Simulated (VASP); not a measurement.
# YHg (P4mm) in VASP: further runs, part 2 of 2

VASP 6.6.1.

## 3. Single point, PBEsol (all Y atoms moved +0.075 Å, as atom 1 along Cartesian [0 0 1])

File INCAR:

```
SYSTEM = YHg
PREC = Accurate
ENCUT = 520
EDIFF = 1E-6
ISMEAR = 0
SIGMA = 0.15
LREAL = .False.
LASPH = .True.
NELM = 100
ALGO = Fast
ISIF = 2
LWAVE = .False.
LCHARG = .True.
GGA = PS
LELF = .True.
LVHAR = .True.
NBANDS = 18
```

File KPOINTS:

```
Automatic mesh
0
Gamma
  14 14 14
  0 0 0
```

File POSCAR:

```
YHg
1.0
    3.6820000000      0.0000000000      0.0000000000
    0.0000000000      3.6820000000      0.0000000000
    0.0000000000      0.0000000000      3.6820000000
Y Hg
1 1
Direct
    0.5000000000      0.5000000000      0.5203693645
    0.0000000000      0.0000000000      0.0000000000
```

Potentials or basis: VASP PAW PBE potentials, release 64 (Y_sv, Hg).

On the command line:

```console
> cat potpaw_PBE.64/Y_sv/POTCAR potpaw_PBE.64/Hg/POTCAR > POTCAR
> mpirun -np 1 vasp_std > vasp.out
```

OUTCAR:

```text
SYSTEM = YHg
   PREC = Accurate
   ENCUT = 520
   EDIFF = 1E-6
   ISMEAR = 0
   LREAL = .False.
   LASPH = .True.
   NELM = 100
   ISIF = 2
   GGA = PS

 ion  position               nearest neighbor table
   1  0.500  0.500  0.520-   2 3.15   2 3.15   2 3.15   2 3.15   2 3.23   2 3.23   2 3.23   2 3.23

   2  0.000  0.000  0.000-   1 3.15   1 3.15   1 3.15   1 3.15   1 3.23   1 3.23   1 3.23   1 3.23

  LATTYP: Found a simple cubic cell.
 ALAT       =     3.6820000000

  Lattice vectors:

 A1 = (   3.6820000000,   0.0000000000,   0.0000000000)
 A2 = (   0.0000000000,   3.6820000000,   0.0000000000)
 A3 = (   0.0000000000,   0.0000000000,   3.6820000000)

Analysis of symmetry for initial positions (statically):
=====================================================================
 Subroutine PRICEL returns:
 Original cell was already a primitive cell.

 Routine SETGRP: Setting up the symmetry group for a
 simple cubic supercell.

 Subroutine GETGRP returns: Found  8 space group operations
 (whereof  8 operations were pure point group operations)
 out of a pool of 48 trial point group operations.

The static configuration has the point symmetry C_4v.

Analysis of symmetry for dynamics (positions and initial velocities):
=====================================================================
 Subroutine PRICEL returns:
 Original cell was already a primitive cell.

 Routine SETGRP: Setting up the symmetry group for a
 simple cubic supercell.

 Subroutine GETGRP returns: Found  8 space group operations
 (whereof  8 operations were pure point group operations)
 out of a pool of 48 trial point group operations.

The dynamic configuration has the point symmetry C_4v.

 Subroutine INISYM returns: Found  8 space group operations
 (whereof  8 operations are pure point group operations),
 and found     1 'primitive' translations

----------------------------------------------------------------------------------------

                                     Primitive cell

  volume of cell :      49.9173

  direct lattice vectors                    reciprocal lattice vectors
     3.682000000  0.000000000  0.000000000     0.271591526  0.000000000  0.000000000
     0.000000000  3.682000000  0.000000000     0.000000000  0.271591526  0.000000000
     0.000000000  0.000000000  3.682000000     0.000000000  0.000000000  0.271591526

  length of vectors
     3.682000000  3.682000000  3.682000000     0.271591526  0.271591526  0.271591526

  position of ions in fractional coordinates (direct lattice)
     0.500000000  0.500000000  0.520369364
     0.000000000  0.000000000  0.000000000

  ion indices of the primitive-cell ions
   primitive index   ion index
                 1           1
                 2           2

----------------------------------------------------------------------------------------

 KPOINTS: Automatic mesh

Automatic generation of k-mesh.
 Grid dimensions read from file:
 generate k-points for:   14   14   14

 Generating k-lattice:

  Cartesian coordinates                     Fractional coordinates (reciprocal lattice)
     0.019399395  0.000000000  0.000000000     0.071428571  0.000000000  0.000000000
     0.000000000  0.019399395  0.000000000     0.000000000  0.071428571  0.000000000
     0.000000000  0.000000000  0.019399395     0.000000000  0.000000000  0.071428571

  Length of vectors
     0.019399395  0.019399395  0.019399395

  Shift w.r.t. Gamma in fractional coordinates (k-lattice)
     0.000000000  0.000000000  0.000000000

 Subroutine IBZKPT returns following result:
 ===========================================

 Found    288 irreducible k-points:

 Following reciprocal coordinates:
            Coordinates               Weight
  0.000000  0.000000  0.000000      1.000000
  0.071429  0.000000  0.000000      4.000000
  0.000000  0.000000  0.071429      2.000000
  0.142857  0.000000  0.000000      4.000000
  0.000000  0.000000  0.142857      2.000000
  0.214286  0.000000  0.000000      4.000000
[... 16 lines left out ...]
  0.071429  0.000000  0.214286      8.000000
  0.285714  0.071429  0.000000      8.000000
 [... further k-points ...]
   k-points           NKPTS =    288   k-points in BZ     NKDIM =    288   number of bands    NBANDS=     18
   number of dos      NEDOS =    301   number of ions     NIONS =      2
   total plane-waves  NPLWV =  21952
   dimension x,y,z NGX =    28 NGY =   28 NGZ =   28
   dimension x,y,z NGXF=    56 NGYF=   56 NGZF=   56
   ions per type =               1   1
   NGX,Y,Z   is equivalent  to a cutoff of  12.64, 12.64, 12.64 a.u.
   NGXF,Y,Z  is equivalent  to a cutoff of  25.28, 25.28, 25.28 a.u.
 SYSTEM =  YHg
   PREC   = accura    normal or accurate (medium, high low for compatibility)
   ISTART =      0    job   : 0-new  1-cont  2-samecut
   ICHARG =      2    charge: 1-file 2-atom 10-const
   ISPIN  =      1    spin polarized calculation?
   LNONCOLLINEAR =      F non collinear calculations
   LSORBIT =      F    spin-orbit coupling
   LASPH  =      T    aspherical Exc in radial PAW
   ENCUT  =  520.0 eV  38.22 Ry    6.18 a.u.   6.85  6.85  6.85*2*pi/ulx,y,z
   NELM   =    100;   NELMIN=  2; NELMDL= -5     # of ELM steps
   EDIFF  = 0.1E-05   stopping-criterion for ELM
   LREAL  =      F    real-space projection
   EDIFFG = 0.1E-04   stopping-criterion for IOM
   NSW    =      0    number of steps for IOM
   IBRION =     -1    ionic relax: 0-MD 1-quasi-New 2-CG
   NFREE  =      0    steps in history (QN), initial steepest desc. (CG)
   ISIF   =      2    stress and relaxation
   ISYM   =      2    0-nonsym 1-usesym 2-fastsym
   POTIM  = 0.5000    time-step for ionic-motion
   TEBEG  =    0.0;   TEEND  =   0.0 temperature during run
   PSTRESS=    0.0 pullay stress
   NELECT =      23.0000    total number of electrons
   NUPDOWN=      -1.0000    fix difference up-down
   EMIN   =  10.00;   EMAX   =-10.00  energy-range for DOS
   EFERMI =   0.00;   METHOD = LEGACY
   ISMEAR =     0;   SIGMA  =   0.15  broadening in eV -4-tet -1-fermi 0-gaus
   EFERMI_NEDOS =   21; number of points for ismear=-14 and -15
   IALGO  =     68    algorithm
   IMIX   =      4    mixing-type and parameters
     AMIX     =   0.40;   BMIX     =  1.00
     AMIX_MAG =   1.60;   BMIX_MAG =  1.00
  volume/ion in A,a.u.               =      24.96       168.43
  Fermi-wavevector in a.u.,A,eV,Ry     =   1.264446  2.389457 21.753321  1.598824
  Thomas-Fermi vector in A             =   2.397751
   LORBIT       =      0    0 simple, 1 ext, 2 COOP (PROOUT), +10 PAW based schemes
   GGA     = PS    functional components
   LHFCALC =     F    Hartree Fock is set to
   AEXX    =    0.0000 exact exchange contribution
   IVDW    =     0    specifies the selected vdW correction
   LEPSILON=     F    determine dielectric tensor
   LRPA    =     F    only Hartree local field effects (RPA)
 non-spin polarized calculation
 RMM-DIIS sequential band-by-band and
 Gauss-broadening in eV      SIGMA  =   0.15
  energy-cutoff  :      520.00
  volume of cell :       49.92
 maximum number of plane-waves:      1376
 NGX is ok and might be reduce to    28
   NGX = 13   NGY = 13   NGZ = 13

 number of electron      23.0000003 magnetization

 Free energy of the ion-electron system (eV)
  ---------------------------------------------------
  ext. energy  EPLUGINS =         0.00000000
  ---------------------------------------------------
  free energy    TOTEN  =        -8.61703173 eV

  energy without entropy =       -8.59431112  energy(sigma->0) =       -8.60567142

 E-fermi :   3.8855     XC(G=0): -10.7510

 val. band max:        3.8676861513   @ k =   0.2143   0.2143   0.2857
 cond. band min:       3.8877331235   @ k =   0.2143   0.2143   0.2143
 fundamental gap:      0.0200469722
 Fermi energy:         3.8855058740

 k-point     1 :       0.0000    0.0000    0.0000
  band No.  band energies     occupation
      1     -39.2039      2.00000
      2     -19.1042      2.00000
      3     -19.1042      2.00000
      4     -19.1024      2.00000
      5      -4.1291      2.00000
      6      -3.8702      2.00000
[... 10 lines left out ...]
     17       8.3474      0.00000
     18       8.3707      0.00000

 k-point     2 :       0.0714    0.0000    0.0000
  band No.  band energies     occupation
      1     -39.2031      2.00000
      2     -19.1177      2.00000
      3     -19.1033      2.00000
      4     -19.1015      2.00000
      5      -4.0566      2.00000
      6      -3.8590      2.00000
[... 10 lines left out ...]
     17       8.9132      0.00000
     18       8.9270      0.00000
[... 442 lines left out ...]
 k-point    24 :       0.2857    0.0714    0.0000
  band No.  band energies     occupation
      1     -39.1930      2.00000
      2     -19.2663      2.00000
      3     -19.1058      2.00000
      4     -19.0903      2.00000
      5      -3.7567      2.00000
      6      -3.6246      2.00000
[... 10 lines left out ...]
     17      11.0478      0.00000
     18      11.7333      0.00000

 [... further k-points ...]
[... 5 lines left out ...]
  --------------------------------------------------------------------------------------
  -------------------------------------------------------------------------------------
  Total       -0.2703384     -0.2703384     -0.2871147      0.0000000     -0.0000000      0.0000000
  in kB       -8.6769459     -8.6769459     -9.2154094      0.0000000     -0.0000000      0.0000000
  external PRESSURE =      -8.8564337 kB  Pullay stress =       0.0000000 kB

 VOLUME and BASIS-vectors are now :
 -----------------------------------------------------------------------------
  energy-cutoff  :      520.00
  volume of cell :       49.92
      direct lattice vectors                 reciprocal lattice vectors
     3.682000000  0.000000000  0.000000000     0.271591526  0.000000000  0.000000000
     0.000000000  3.682000000  0.000000000     0.000000000  0.271591526  0.000000000
     0.000000000  0.000000000  3.682000000     0.000000000  0.000000000  0.271591526

 POSITION                                       TOTAL-FORCE (eV/Angst)
 -----------------------------------------------------------------------------------
      1.84100      1.84100      1.91600        -0.000000      0.000000     -0.161749
      0.00000      0.00000      0.00000         0.000000     -0.000000      0.161749
 -----------------------------------------------------------------------------------
    total drift:                               -0.000000      0.000000      0.000063

  FREE ENERGIE OF THE ION-ELECTRON SYSTEM (eV)
  ---------------------------------------------------
  free  energy   TOTEN  =        -8.6170317264 eV

  energy  without entropy=       -8.5943111217  energy(sigma->0) =       -8.60567142
```

OSZICAR:

```text
N       E                     dE             d eps       ncg     rms          rms(c)
DAV:   1     0.135319724447E+03    0.13532E+03   -0.11846E+04 10480   0.122E+03
DAV:   2    -0.285197105662E+01   -0.13817E+03   -0.13388E+03 11198   0.305E+02
DAV:   3    -0.900622406894E+01   -0.61543E+01   -0.60953E+01 16460   0.535E+01
DAV:   4    -0.914829063701E+01   -0.14207E+00   -0.14177E+00 12434   0.577E+00
DAV:   5    -0.915048035359E+01   -0.21897E-02   -0.21888E-02 13156   0.584E-01    0.291E+01
RMM:   6    -0.870500892561E+01    0.44547E+00   -0.68296E-01 10863   0.620E+00    0.175E+01
RMM:   7    -0.862066161134E+01    0.84347E-01   -0.57967E-01 12742   0.444E+00    0.296E+00
RMM:   8    -0.862025823580E+01    0.40338E-03   -0.72649E-02 13562   0.181E+00    0.886E-01
RMM:   9    -0.861682474365E+01    0.34335E-02   -0.16640E-02 12828   0.767E-01    0.199E-01
RMM:  10    -0.861696626528E+01   -0.14152E-03   -0.42715E-03 14605   0.404E-01    0.145E-01
RMM:  11    -0.861696260026E+01    0.36650E-05   -0.10286E-03 15187   0.189E-01    0.926E-02
RMM:  12    -0.861700779519E+01   -0.45195E-04   -0.46765E-04 14022   0.128E-01    0.110E-01
RMM:  13    -0.861701603458E+01   -0.82394E-05   -0.18645E-04 14290   0.557E-02    0.308E-02
RMM:  14    -0.861702346423E+01   -0.74297E-05   -0.66181E-05 13671   0.298E-02    0.329E-03
RMM:  15    -0.861702761741E+01   -0.41532E-05   -0.33956E-05 11922   0.163E-02    0.795E-03
RMM:  16    -0.861702983174E+01   -0.22143E-05   -0.17952E-05  9957   0.108E-02    0.294E-03
RMM:  17    -0.861703102633E+01   -0.11946E-05   -0.10275E-05  8706   0.716E-03    0.244E-03
RMM:  18    -0.861703172645E+01   -0.70011E-06   -0.66337E-06  5798   0.433E-03
   1 F= -.86170317E+01 E0= -.86056714E+01  d E =-.227206E-01
```

Run time: 1.9 min. Hardware: 1 thread of Intel Xeon 6975P-C (Granite Rapids), shared host; peak memory 0.41 GiB.

Results:

- Free energy: -8.6170 eV
- Pressure: -0.9 GPa
- Largest force: 0.162 eV/Å
- Band gap on the k mesh: zero (an odd number of electrons rules out a gap without spin polarisation)

Forces in eV/Å, atoms in the order of the input:
```
Y    0.000  0.000 -0.162
Hg   0.000  0.000  0.162
```

Levels at points of the mesh, in eV from the Fermi level:
```
           k point  band 9  band 10  band 11  band 12  band 13  band 14
(0.00, 0.00, 0.00)   -7.17    -7.17     0.23     0.25     3.80     3.80
(0.50, 0.00, 0.00)   -7.11    -5.00    -3.66     0.02     1.04     1.06
(0.00, 0.00, 0.50)   -7.11    -5.00    -3.65     0.02     1.04     1.04
(0.50, 0.50, 0.00)   -6.76    -4.56    -0.55    -0.55     0.51     2.86
(0.00, 0.50, 0.50)   -6.76    -4.55    -0.56    -0.55     0.53     2.86
(0.50, 0.50, 0.50)   -6.75    -2.16    -2.00    -2.00    -1.77     4.90
```

Caveat: the cell differs from its parent crystal (all Y atoms moved +0.075 Å, as atom 1 along Cartesian [0 0 1]); the PAW data sets were made with another functional, which shifts forces and pressure a little; spin-orbit coupling is left out, which moves the levels of the heavy elements.
